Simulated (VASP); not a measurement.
# Si (P-1) in VASP: single point with PBE

Aim: the single point of Si with PBE.

Everything below comes from runs of VASP 6.6.1. Logs are shortened: lines on timing, memory, paths and dates and some standing lists are left out, and cuts for length are marked.

### 1 The cell of the first run

The typed cell holds 12 atoms: a = 5.470 Å, b = 3.868 Å, c = 11.723 Å, α = 85.27°, β = 83.30°, γ = 90.00°.

### 2 Single point, PBE

Input file INCAR:

```
SYSTEM = Si
PREC = Accurate ; ENCUT = 520
EDIFF = 1E-6 ; ISMEAR = 0
SIGMA = 0.05 ; LREAL = .FALSE.
LASPH = .TRUE. ; NELM = 100
ALGO = Normal ; ISIF = 2
LWAVE = .FALSE. ; LCHARG = .FALSE.
GGA = PE ; NBANDS = 36
```

Input file KPOINTS:

```
Automatic mesh
0
G
  5 7 3
  0 0 0
```

Input file POSCAR:

```
Si
1.0
    5.4695214896      0.0000000000      0.0000000000
    0.0000000000      2.7347607448     -2.7347607448
    1.3673803724      8.8879724207      7.5205920483
Si
12
Direct
    0.4375041667     -0.0624958333      0.2499833333
   -0.1041625000      0.3958375000      0.4166500000
    0.3541708333     -0.1458291667      0.5833166667
   -0.1874958333      0.3125041667      0.7499833333
    0.2708375000     -0.2291625000      0.9166500000
   -0.0208291667      0.4791708333      0.0833166667
    0.6458375000     -0.1041625000      0.4166500000
    0.1041708333      0.3541708333      0.5833166667
    0.5625041667     -0.1874958333      0.7499833333
    0.0208375000      0.2708375000      0.9166500000
    0.7291708333     -0.0208291667      0.0833166667
    0.1875041667      0.4375041667      0.2499833333
```

Potentials or basis: VASP PAW PBE potentials, release 64 (Si).

Run with:

```console
$ cat potpaw_PBE.64/Si/POTCAR > POTCAR
$ mpirun -np 1 vasp_std > vasp.out
```

OUTCAR:

```text
SYSTEM = Si
   PREC = Accurate
   ENCUT = 520
   EDIFF = 1E-6
   ISMEAR = 0
   LREAL = .FALSE.
   LASPH = .TRUE.
   NELM = 100
   ISIF = 2
   GGA = PE

 ion  position               nearest neighbor table
   1  0.438  0.938  0.250-  11 2.37  12 2.37  12 2.37   7 2.37
   2  0.896  0.396  0.417-   7 2.37   7 2.37   8 2.37  12 2.37
   3  0.354  0.854  0.583-   9 2.37   8 2.37   8 2.37   7 2.37
   4  0.813  0.313  0.750-   8 2.37   9 2.37   9 2.37  10 2.37
   5  0.271  0.771  0.917-  10 2.37  10 2.37   9 2.37   6 2.56
   6  0.979  0.479  0.083-  10 2.16  12 2.37  11 2.37  11 2.37   5 2.56
   7  0.646  0.896  0.417-   2 2.37   2 2.37   1 2.37   3 2.37
   8  0.104  0.354  0.583-   4 2.37   3 2.37   3 2.37   2 2.37
   9  0.563  0.813  0.750-   3 2.37   4 2.37   4 2.37   5 2.37
  10  0.021  0.271  0.917-   6 2.16   5 2.37   5 2.37   4 2.37  11 2.56
  11  0.729  0.979  0.083-   1 2.37   6 2.37   6 2.37  10 2.56
  12  0.188  0.438  0.250-   6 2.37   1 2.37   1 2.37   2 2.37

  LATTYP: Found a triclinic cell.
 ALAT       =     5.4695214896
 B/A-ratio  =     1.2247448714
 C/A-ratio  =     2.9315098499
 COS(alpha) =     0.0348155312
 COS(beta)  =     0.4264014327
 COS(gamma) =     0.8164965809

  Lattice vectors:

 A1 = (  -5.4695214896,   0.0000000000,   0.0000000000)
 A2 = (  -5.4695214896,   2.7347607448,  -2.7347607448)
 A3 = (  -6.8369018620, -14.3574939103,  -2.0510705587)

Analysis of symmetry for initial positions (statically):
=====================================================================
 Subroutine PRICEL returns:
 Original cell was already a primitive cell.

 Routine SETGRP: Setting up the symmetry group for a
 triclinic supercell.

 Subroutine GETGRP returns: Found  2 space group operations
 (whereof  1 operations were pure point group operations)
 out of a pool of  2 trial point group operations.

The static configuration has the point symmetry C_1 .
 The point group associated with its full space group is S_2 .

Analysis of symmetry for dynamics (positions and initial velocities):
=====================================================================
 Subroutine PRICEL returns:
 Original cell was already a primitive cell.

 Routine SETGRP: Setting up the symmetry group for a
 triclinic supercell.

 Subroutine GETGRP returns: Found  2 space group operations
 (whereof  1 operations were pure point group operations)
 out of a pool of  2 trial point group operations.

The dynamic configuration has the point symmetry C_1 .
 The point group associated with its full space group is S_2 .

 Subroutine INISYM returns: Found  2 space group operations
 (whereof  1 operations are pure point group operations),
 and found     1 'primitive' translations

----------------------------------------------------------------------------------------

                                     Primitive cell

  volume of cell :     245.4366

  direct lattice vectors                    reciprocal lattice vectors
     5.469521490  0.000000000  0.000000000     0.182831350 -0.015235946 -0.015235946
     0.000000000  2.734760745 -2.734760745     0.000000000  0.167595405 -0.198067296
     1.367380372  8.887972421  7.520592048     0.000000000  0.060943783  0.060943783

  length of vectors
     5.469521490  3.867535735 11.722844689     0.184096634  0.259458809  0.086187525

  position of ions in fractional coordinates (direct lattice)
     0.437504167  0.937504167  0.249983333
     0.895837500  0.395837500  0.416650000
     0.354170833  0.854170833  0.583316667
     0.812504167  0.312504167  0.749983333
     0.270837500  0.770837500  0.916650000
     0.979170833  0.479170833  0.083316667
     0.645837500  0.895837500  0.416650000
     0.104170833  0.354170833  0.583316667
     0.562504167  0.812504167  0.749983333
     0.020837500  0.270837500  0.916650000
     0.729170833  0.979170833  0.083316667
     0.187504167  0.437504167  0.249983333

  ion indices of the primitive-cell ions
   primitive index   ion index
                 1           1
                 2           2
                 3           3
                 4           4
                 5           5
                 6           6
                 7           7
                 8           8
                 9           9
                10          10
                11          11
                12          12

----------------------------------------------------------------------------------------

 KPOINTS: Automatic mesh

Automatic generation of k-mesh.
 Grid dimensions read from file:
 generate k-points for:    5    7    3

 Generating k-lattice:

  Cartesian coordinates                     Fractional coordinates (reciprocal lattice)
     0.036566270 -0.003047189 -0.003047189     0.200000000  0.000000000 -0.000000000
     0.000000000  0.023942201 -0.028295328     0.000000000  0.142857143 -0.000000000
     0.000000000  0.020314594  0.020314594     0.000000000  0.000000000  0.333333333

  Length of vectors
     0.036819327  0.037065544  0.028729175

  Shift w.r.t. Gamma in fractional coordinates (k-lattice)
     0.000000000  0.000000000  0.000000000

 Subroutine IBZKPT returns following result:
 ===========================================

 Found     53 irreducible k-points:

 Following reciprocal coordinates:
            Coordinates               Weight
  0.000000  0.000000  0.000000      1.000000
  0.200000  0.000000  0.000000      2.000000
  0.400000  0.000000  0.000000      2.000000
  0.000000  0.142857  0.000000      2.000000
  0.200000  0.142857 -0.000000      2.000000
  0.400000  0.142857  0.000000      2.000000
[... 16 lines left out ...]
 -0.200000  0.000000  0.333333      2.000000
  0.000000  0.142857  0.333333      2.000000
 [... further k-points ...]
   k-points           NKPTS =     53   k-points in BZ     NKDIM =     53   number of bands    NBANDS=     36
   number of dos      NEDOS =    301   number of ions     NIONS =     12
   total plane-waves  NPLWV = 113400
   dimension x,y,z NGX =    42 NGY =   30 NGZ =   90
   dimension x,y,z NGXF=    84 NGYF=   60 NGZF=  180
   ions per type =              12
   NGX,Y,Z   is equivalent  to a cutoff of  12.77, 12.90, 12.76 a.u.
   NGXF,Y,Z  is equivalent  to a cutoff of  25.53, 25.79, 25.53 a.u.
 SYSTEM =  Si
   PREC   = accura    normal or accurate (medium, high low for compatibility)
   ISTART =      0    job   : 0-new  1-cont  2-samecut
   ICHARG =      2    charge: 1-file 2-atom 10-const
   ISPIN  =      1    spin polarized calculation?
   LNONCOLLINEAR =      F non collinear calculations
   LSORBIT =      F    spin-orbit coupling
   LASPH  =      T    aspherical Exc in radial PAW
   ENCUT  =  520.0 eV  38.22 Ry    6.18 a.u.  10.17  7.19 21.80*2*pi/ulx,y,z
   NELM   =    100;   NELMIN=  2; NELMDL= -5     # of ELM steps
   EDIFF  = 0.1E-05   stopping-criterion for ELM
   LREAL  =      F    real-space projection
   EDIFFG = 0.1E-04   stopping-criterion for IOM
   NSW    =      0    number of steps for IOM
   IBRION =     -1    ionic relax: 0-MD 1-quasi-New 2-CG
   NFREE  =      0    steps in history (QN), initial steepest desc. (CG)
   ISIF   =      2    stress and relaxation
   ISYM   =      2    0-nonsym 1-usesym 2-fastsym
   POTIM  = 0.5000    time-step for ionic-motion
   TEBEG  =    0.0;   TEEND  =   0.0 temperature during run
   PSTRESS=    0.0 pullay stress
   NELECT =      48.0000    total number of electrons
   NUPDOWN=      -1.0000    fix difference up-down
   EMIN   =  10.00;   EMAX   =-10.00  energy-range for DOS
   EFERMI =   0.00;   METHOD = LEGACY
   ISMEAR =     0;   SIGMA  =   0.05  broadening in eV -4-tet -1-fermi 0-gaus
   EFERMI_NEDOS =   21; number of points for ismear=-14 and -15
   IALGO  =     38    algorithm
   IMIX   =      4    mixing-type and parameters
     AMIX     =   0.40;   BMIX     =  1.00
     AMIX_MAG =   1.60;   BMIX_MAG =  1.00
  volume/ion in A,a.u.               =      20.45       138.02
  Fermi-wavevector in a.u.,A,eV,Ry     =   0.950259  1.795730 12.285964  0.902993
  Thomas-Fermi vector in A             =   2.078619
   LORBIT       =      0    0 simple, 1 ext, 2 COOP (PROOUT), +10 PAW based schemes
   GGA     = PE    functional components
   LHFCALC =     F    Hartree Fock is set to
   AEXX    =    0.0000 exact exchange contribution
   IVDW    =     0    specifies the selected vdW correction
   LEPSILON=     F    determine dielectric tensor
   LRPA    =     F    only Hartree local field effects (RPA)
 non-spin polarized calculation
 Gauss-broadening in eV      SIGMA  =   0.05
  energy-cutoff  :      520.00
  volume of cell :      245.44
 maximum number of plane-waves:      6635
 NGX is ok and might be reduce to    42
   NGX = 21   NGY = 15   NGZ = 43

 number of electron      47.9999998 magnetization

 Free energy of the ion-electron system (eV)
  ---------------------------------------------------
  ext. energy  EPLUGINS =         0.00000000
  ---------------------------------------------------
  free energy    TOTEN  =       -62.14636625 eV

  energy without entropy =      -62.14251821  energy(sigma->0) =      -62.14444223

 E-fermi :   5.8754     XC(G=0):  -9.3474

 val. band max:        5.8660850591   @ k =   0.4000   0.2857  -0.0000
 cond. band min:       5.8826783450   @ k =   0.0000   0.1429   0.0000
 fundamental gap:      0.0165932859
 Fermi energy:         5.8753886508

 k-point     1 :       0.0000    0.0000    0.0000
  band No.  band energies     occupation
      1      -6.6588      2.00000
      2      -5.7435      2.00000
      3      -5.3193      2.00000
      4      -3.4498      2.00000
      5      -3.0147      2.00000
      6      -2.1596      2.00000
[... 28 lines left out ...]
     35       9.0756      0.00000
     36       9.7009      0.00000
[... 866 lines left out ...]
      6      -2.1697      2.00000
[... 28 lines left out ...]
     35       9.5101      0.00000
     36       9.5958      0.00000

 [... further k-points ...]

------------------------ aborting loop because EDIFF is reached ----------------------------------------

  FORCE on cell =-STRESS in cart. coord.  units (eV):
  Direction    XX          YY          ZZ          XY          YZ          ZX
  --------------------------------------------------------------------------------------
  -------------------------------------------------------------------------------------
  Total        0.6844855      2.8640454      0.9910656      0.0699928      2.0955272     -1.0742096
  in kB        4.4682306     18.6961084      6.4695448      0.4569038     13.6793234     -7.0122981
  external PRESSURE =       9.8779613 kB  Pullay stress =       0.0000000 kB

 VOLUME and BASIS-vectors are now :
 -----------------------------------------------------------------------------
  energy-cutoff  :      520.00
  volume of cell :      245.44
      direct lattice vectors                 reciprocal lattice vectors
     5.469521490  0.000000000  0.000000000     0.182831350 -0.015235946 -0.015235946
     0.000000000  2.734760745 -2.734760745     0.000000000  0.167595405 -0.198067296
     1.367380372  8.887972421  7.520592048     0.000000000  0.060943783  0.060943783

 POSITION                                       TOTAL-FORCE (eV/Angst)
 -----------------------------------------------------------------------------------
      2.73476      4.78569     -0.68383        -0.143224      0.033432     -0.039662
      5.46952      4.78569      2.05093        -0.111705     -0.025218     -0.029677
      2.73476      7.52046      2.05093        -0.036748      0.045953      0.000479
      5.46952      7.52046      4.78569        -0.261504      0.182148     -0.058480
      2.73476     10.25522      4.78569         0.660288      0.490973     -0.248564
      5.46952      2.05093     -0.68383         0.065217      3.336223      1.076028
      4.10214      6.15307      0.68355         0.036748     -0.045953     -0.000479
      1.36738      6.15307      3.41831         0.111705      0.025218      0.029677
      4.10214      8.88784      3.41831         0.143224     -0.033432      0.039662
      1.36738      8.88784      6.15307        -0.065217     -3.336223     -1.076028
      4.10214      3.41831     -2.05121        -0.660288     -0.490973      0.248564
      1.36738      3.41831      0.68355         0.261504     -0.182148      0.058480
 -----------------------------------------------------------------------------------
    total drift:                                0.000000     -0.000000     -0.000000

  FREE ENERGIE OF THE ION-ELECTRON SYSTEM (eV)
  ---------------------------------------------------
  free  energy   TOTEN  =       -62.1463662477 eV

  energy  without entropy=      -62.1425182090  energy(sigma->0) =      -62.14444223
```

Wall time 5.2 min (1 thread of Intel Xeon 6975P-C (Granite Rapids), shared host); peak memory 0.49 GiB.

Results:

| Item | Value |
| --- | --- |
| Free energy | -62.1464 eV |
| Pressure | 1.0 GPa |
| Largest force | 3.506 eV/Å |
| Band gap on the k mesh | zero (band 24 reaches 6.34 eV, above the bottom of band 25 at 5.15 eV) |

Forces on the atoms (eV/Å):
```
Si  -0.143  0.033 -0.040
Si  -0.112 -0.025 -0.030
Si  -0.037  0.046  0.000
Si  -0.262  0.182 -0.058
Si   0.660  0.491 -0.249
Si   0.065  3.336  1.076
Si   0.037 -0.046  0.000
Si   0.112  0.025  0.030
Si   0.143 -0.033  0.040
Si  -0.065 -3.336 -1.076
Si  -0.660 -0.491  0.249
Si   0.262 -0.182  0.058
```

Caveat: forces of over 1 eV/Å act on the atoms, so gaps and moduli don't describe the material at rest.
